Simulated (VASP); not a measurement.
# ScF3 (P4/mmm) in VASP: single point with r2SCAN

Aim: the single point of ScF3 with r2SCAN.

Program: VASP 6.6.1. These are calculated values, not measurements. Logs are shortened: lines on timing, memory, paths and dates and some standing lists are left out, and cuts for length are marked.

### Step 1. The cell of the first run

It takes space group P4/mmm (No. 123, tetragonal). Conventional cell: a = 3.691 Å, b = 3.691 Å, c = 4.012 Å, α = 90.00°, β = 90.00°, γ = 90.00°. Sc (site symmetry 4/mmm) has 6 F at 1.85 to 2.01 Å within 2.4 Å. Within 2.4 Å of F (site symmetry mmm) lie 2 Sc at 1.85 Å. F (site symmetry 4/mmm) has 2 Sc at 2.01 Å and 8 F at 2.73 Å within 2.8 Å.

### Step 2. Single point, r2SCAN (strain -0.080 along x and y, +0.000 along z)

The input, POSCAR:

```
ScF3
1.0
    3.6914540000      0.0000000000      0.0000000000
    0.0000000000      3.6914540000      0.0000000000
    0.0000000000      0.0000000000      4.0124500000
Sc F
1 3
Direct
    0.0000000000      0.0000000000      0.0000000000
    0.5000000000      0.0000000000      0.0000000000
    0.0000000000      0.5000000000      0.0000000000
    0.0000000000      0.0000000000      0.5000000000
```

The input, INCAR.step1:

```
SYSTEM = ScF3
PREC = Accurate
ENCUT = 520
ISMEAR = 0
SIGMA = 0.05
LREAL = .False.
LASPH = .True.
NELM = 80
NBANDS = 24
GGA = PE
ALGO = Normal
EDIFF = 1E-4
LWAVE = .True.
LCHARG = .False.
```

The input, INCAR.step2:

```
SYSTEM = ScF3
PREC = Accurate
ENCUT = 520
EDIFF = 1E-6
ISMEAR = 0
SIGMA = 0.05
LREAL = .False.
LASPH = .True.
NELM = 80
ALGO = Normal
ISIF = 2
LWAVE = .False.
LCHARG = .False.
METAGGA = R2SCAN
LMIXTAU = .True.
NBANDS = 24
ISTART = 1
```

The input, KPOINTS:

```
Automatic mesh
0
Gamma
  6 6 6
  0 0 0
```

Potentials or basis: VASP PAW PBE potentials, release 64 (Sc_sv, F).

Command:

```
$ cat potpaw_PBE.64/Sc_sv/POTCAR potpaw_PBE.64/F/POTCAR > POTCAR
$ cp INCAR.step1 INCAR
$ mpirun -np 1 vasp_std > vasp.out
$ cp INCAR.step2 INCAR
$ mpirun -np 1 vasp_std > vasp.out
```

OUTCAR:

```text
SYSTEM = ScF3
   PREC = Accurate
   ENCUT = 520
   EDIFF = 1E-6
   ISMEAR = 0
   LREAL = .False.
   LASPH = .True.
   NELM = 80
   ISIF = 2
   METAGGA = R2SCAN
   ISTART = 1

 ion  position               nearest neighbor table
   1  0.000  0.000  0.000-   2 1.85   3 1.85   3 1.85   2 1.85   4 2.01   4 2.01
   2  0.500  0.000  0.000-   1 1.85   1 1.85
   3  0.000  0.500  0.000-   1 1.85   1 1.85
   4  0.000  0.000  0.500-   1 2.01   1 2.01

  LATTYP: Found a simple tetragonal cell.
 ALAT       =     3.6914540000
 C/A-ratio  =     1.0869565217

  Lattice vectors:

 A1 = (   3.6914540000,   0.0000000000,   0.0000000000)
 A2 = (   0.0000000000,   3.6914540000,   0.0000000000)
 A3 = (   0.0000000000,   0.0000000000,   4.0124500000)

Analysis of symmetry for initial positions (statically):
=====================================================================
 Subroutine PRICEL returns:
 Original cell was already a primitive cell.

 Routine SETGRP: Setting up the symmetry group for a
 simple tetragonal supercell.

 Subroutine GETGRP returns: Found 16 space group operations
 (whereof 16 operations were pure point group operations)
 out of a pool of 16 trial point group operations.

The static configuration has the point symmetry D_4h.

Analysis of symmetry for dynamics (positions and initial velocities):
=====================================================================
 Subroutine PRICEL returns:
 Original cell was already a primitive cell.

 Routine SETGRP: Setting up the symmetry group for a
 simple tetragonal supercell.

 Subroutine GETGRP returns: Found 16 space group operations
 (whereof 16 operations were pure point group operations)
 out of a pool of 16 trial point group operations.

The dynamic configuration has the point symmetry D_4h.

 Subroutine INISYM returns: Found 16 space group operations
 (whereof 16 operations are pure point group operations),
 and found     1 'primitive' translations

----------------------------------------------------------------------------------------

                                     Primitive cell

  volume of cell :      54.6770

  direct lattice vectors                    reciprocal lattice vectors
     3.691454000  0.000000000  0.000000000     0.270895967  0.000000000  0.000000000
     0.000000000  3.691454000  0.000000000     0.000000000  0.270895967  0.000000000
     0.000000000  0.000000000  4.012450000     0.000000000  0.000000000  0.249224289

  length of vectors
     3.691454000  3.691454000  4.012450000     0.270895967  0.270895967  0.249224289

  position of ions in fractional coordinates (direct lattice)
     0.000000000  0.000000000  0.000000000
     0.500000000  0.000000000  0.000000000
     0.000000000  0.500000000  0.000000000
     0.000000000  0.000000000  0.500000000

  ion indices of the primitive-cell ions
   primitive index   ion index
                 1           1
                 2           2
                 3           3
                 4           4

----------------------------------------------------------------------------------------

 KPOINTS: Automatic mesh

Automatic generation of k-mesh.
 Grid dimensions read from file:
 generate k-points for:    6    6    6

 Generating k-lattice:

  Cartesian coordinates                     Fractional coordinates (reciprocal lattice)
     0.045149328  0.000000000  0.000000000     0.166666667  0.000000000  0.000000000
     0.000000000  0.045149328  0.000000000     0.000000000  0.166666667  0.000000000
     0.000000000  0.000000000  0.041537382     0.000000000  0.000000000  0.166666667

  Length of vectors
     0.045149328  0.045149328  0.041537382

  Shift w.r.t. Gamma in fractional coordinates (k-lattice)
     0.000000000  0.000000000  0.000000000

 Subroutine IBZKPT returns following result:
 ===========================================

 Found     40 irreducible k-points:

 Following reciprocal coordinates:
            Coordinates               Weight
  0.000000  0.000000  0.000000      1.000000
  0.166667  0.000000  0.000000      4.000000
  0.333333  0.000000  0.000000      4.000000
  0.500000  0.000000  0.000000      2.000000
  0.166667  0.166667  0.000000      4.000000
  0.333333  0.166667  0.000000      8.000000
[... 16 lines left out ...]
  0.333333  0.000000  0.333333      8.000000
  0.500000  0.000000  0.333333      4.000000
 [... further k-points ...]
   k-points           NKPTS =     40   k-points in BZ     NKDIM =     40   number of bands    NBANDS=     24
   number of dos      NEDOS =    301   number of ions     NIONS =      4
   total plane-waves  NPLWV =  23520
   dimension x,y,z NGX =    28 NGY =   28 NGZ =   30
   dimension x,y,z NGXF=    56 NGYF=   56 NGZF=   60
   ions per type =               1   3
   NGX,Y,Z   is equivalent  to a cutoff of  12.61, 12.61, 12.43 a.u.
   NGXF,Y,Z  is equivalent  to a cutoff of  25.22, 25.22, 24.86 a.u.
 SYSTEM =  ScF3
   PREC   = accura    normal or accurate (medium, high low for compatibility)
   ISTART =      1    job   : 0-new  1-cont  2-samecut
   ICHARG =      0    charge: 1-file 2-atom 10-const
   ISPIN  =      1    spin polarized calculation?
   LNONCOLLINEAR =      F non collinear calculations
   LSORBIT =      F    spin-orbit coupling
   LASPH  =      T    aspherical Exc in radial PAW
   ENCUT  =  520.0 eV  38.22 Ry    6.18 a.u.   6.86  6.86  7.46*2*pi/ulx,y,z
   NELM   =     80;   NELMIN=  2; NELMDL=  0     # of ELM steps
   EDIFF  = 0.1E-05   stopping-criterion for ELM
   LREAL  =      F    real-space projection
   EDIFFG = 0.1E-04   stopping-criterion for IOM
   NSW    =      0    number of steps for IOM
   IBRION =     -1    ionic relax: 0-MD 1-quasi-New 2-CG
   NFREE  =      0    steps in history (QN), initial steepest desc. (CG)
   ISIF   =      2    stress and relaxation
   ISYM   =      2    0-nonsym 1-usesym 2-fastsym
   POTIM  = 0.5000    time-step for ionic-motion
   TEBEG  =    0.0;   TEEND  =   0.0 temperature during run
   PSTRESS=    0.0 pullay stress
   NELECT =      32.0000    total number of electrons
   NUPDOWN=      -1.0000    fix difference up-down
   EMIN   =  10.00;   EMAX   =-10.00  energy-range for DOS
   EFERMI =   0.00;   METHOD = LEGACY
   ISMEAR =     0;   SIGMA  =   0.05  broadening in eV -4-tet -1-fermi 0-gaus
   EFERMI_NEDOS =   21; number of points for ismear=-14 and -15
   IALGO  =     38    algorithm
   IMIX   =      4    mixing-type and parameters
     AMIX     =   0.40;   BMIX     =  1.00
     AMIX_MAG =   1.60;   BMIX_MAG =  1.00
  volume/ion in A,a.u.               =      13.67        92.24
  Fermi-wavevector in a.u.,A,eV,Ry     =   1.369378  2.587749 25.513587  1.875196
  Thomas-Fermi vector in A             =   2.495259
   LORBIT       =      0    0 simple, 1 ext, 2 COOP (PROOUT), +10 PAW based schemes
   METAGGA = R2SCAN    functional components
   LHFCALC =     F    Hartree Fock is set to
   AEXX    =    0.0000 exact exchange contribution
   IVDW    =     0    specifies the selected vdW correction
   LEPSILON=     F    determine dielectric tensor
   LRPA    =     F    only Hartree local field effects (RPA)
 non-spin polarized calculation
 Gauss-broadening in eV      SIGMA  =   0.05
  energy-cutoff  :      520.00
  volume of cell :       54.68
 maximum number of plane-waves:      1498
 NGX is ok and might be reduce to    28
   NGX = 13   NGY = 13   NGZ = 15

 number of electron      31.9999971 magnetization

 Free energy of the ion-electron system (eV)
  ---------------------------------------------------
  ext. energy  EPLUGINS =         0.00000000
  ---------------------------------------------------
  free energy    TOTEN  =       -36.42532991 eV

  energy without entropy =      -36.42532991  energy(sigma->0) =      -36.42532991

 E-fermi :  -2.8120     XC(G=0):  -9.4817

 val. band max:       -3.0646145584   @ k =   0.5000   0.5000   0.5000
 cond. band min:       4.6854559776   @ k =   0.0000   0.0000   0.0000
 fundamental gap:      7.7500705360
 Fermi energy:        -2.8120295694

 k-point     1 :       0.0000    0.0000    0.0000
  band No.  band energies     occupation
      1     -49.6219      2.00000
      2     -27.6522      2.00000
      3     -27.6522      2.00000
      4     -27.2998      2.00000
      5     -25.1618      2.00000
      6     -25.0318      2.00000
[... 16 lines left out ...]
     23      14.4171      0.00000
     24      14.9331      0.00000

 k-point     2 :       0.1667    0.0000    0.0000
  band No.  band energies     occupation
      1     -49.6166      2.00000
      2     -28.2114      2.00000
      3     -27.6485      2.00000
      4     -27.2959      2.00000
      5     -25.0972      2.00000
      6     -24.3011      2.00000
[... 16 lines left out ...]
     23      13.6104      0.00000
     24      14.8691      0.00000

 k-point     3 :       0.3333    0.0000    0.0000
  band No.  band energies     occupation
      1     -49.6060      2.00000
      2     -28.9252      2.00000
      3     -27.6409      2.00000
      4     -27.2881      2.00000
      5     -25.0874      2.00000
      6     -23.7716      2.00000
[... 16 lines left out ...]
     23      11.7803      0.00000
     24      15.6706      0.00000
[... 514 lines left out ...]
 k-point    23 :       0.3333    0.0000    0.3333
  band No.  band energies     occupation
      1     -49.6017      2.00000
      2     -28.9207      2.00000
      3     -27.7872      2.00000
      4     -27.6374      2.00000
      5     -25.0800      2.00000
      6     -23.0643      2.00000
[... 16 lines left out ...]
     23      11.8198      0.00000
     24      12.5862      0.00000

 k-point    24 :       0.5000    0.0000    0.3333
  band No.  band energies     occupation
      1     -49.5964      2.00000
      2     -29.1921      2.00000
      3     -27.7826      2.00000
      4     -27.6337      2.00000
      5     -25.0763      2.00000
      6     -22.9259      2.00000
[... 16 lines left out ...]
     23      11.4308      0.00000
     24      12.4341      0.00000

 [... further k-points ...]

------------------------ aborting loop because EDIFF is reached ----------------------------------------

  FORCE on cell =-STRESS in cart. coord.  units (eV):
  Direction    XX          YY          ZZ          XY          YZ          ZX
  --------------------------------------------------------------------------------------
  -------------------------------------------------------------------------------------
  Total       14.3361427     14.3361427      2.2869364      0.0000000      0.0000000      0.0000000
  in kB      420.0861293    420.0861293     67.0131632      0.0000000      0.0000000      0.0000000
  external PRESSURE =     302.3951406 kB  Pullay stress =       0.0000000 kB

 VOLUME and BASIS-vectors are now :
 -----------------------------------------------------------------------------
  energy-cutoff  :      520.00
  volume of cell :       54.68
      direct lattice vectors                 reciprocal lattice vectors
     3.691454000  0.000000000  0.000000000     0.270895967  0.000000000  0.000000000
     0.000000000  3.691454000  0.000000000     0.000000000  0.270895967  0.000000000
     0.000000000  0.000000000  4.012450000     0.000000000  0.000000000  0.249224289

 POSITION                                       TOTAL-FORCE (eV/Angst)
 -----------------------------------------------------------------------------------
      0.00000      0.00000      0.00000         0.000000      0.000000      0.000000
      1.84573      0.00000      0.00000         0.000000      0.000000      0.000000
      0.00000      1.84573      0.00000         0.000000      0.000000      0.000000
      0.00000      0.00000      2.00623         0.000000      0.000000      0.000000
 -----------------------------------------------------------------------------------
    total drift:                               -0.000000      0.000000     -0.000000

  FREE ENERGIE OF THE ION-ELECTRON SYSTEM (eV)
  ---------------------------------------------------
  free  energy   TOTEN  =       -36.4253299087 eV

  energy  without entropy=      -36.4253299087  energy(sigma->0) =      -36.42532991
```

Run time: 3.3 min. Hardware: 1 thread of Intel Xeon Platinum 8259CL at 2.50GHz (Skylake/Cascade Lake), shared host; peak memory 0.19 GiB.

What came out:

| Property | Result |
| --- | --- |
| Free energy | -36.4253 eV |
| Pressure | 30.2 GPa |
| Band gap on the k mesh | 7.75 eV (least direct gap 8.06 eV) |

Stress tensor (GPa, compression positive):
```
42.01  0.00  0.00
 0.00 42.01  0.00
 0.00  0.00  6.70
```

Caveat: the cell differs from its parent crystal (strain -0.080 along x and y, +0.000 along z); the stress differs along the axes, from 7 to 42 GPa; the PAW data sets were made with another functional, which shifts forces and pressure a little. A k mesh can miss the band edges.
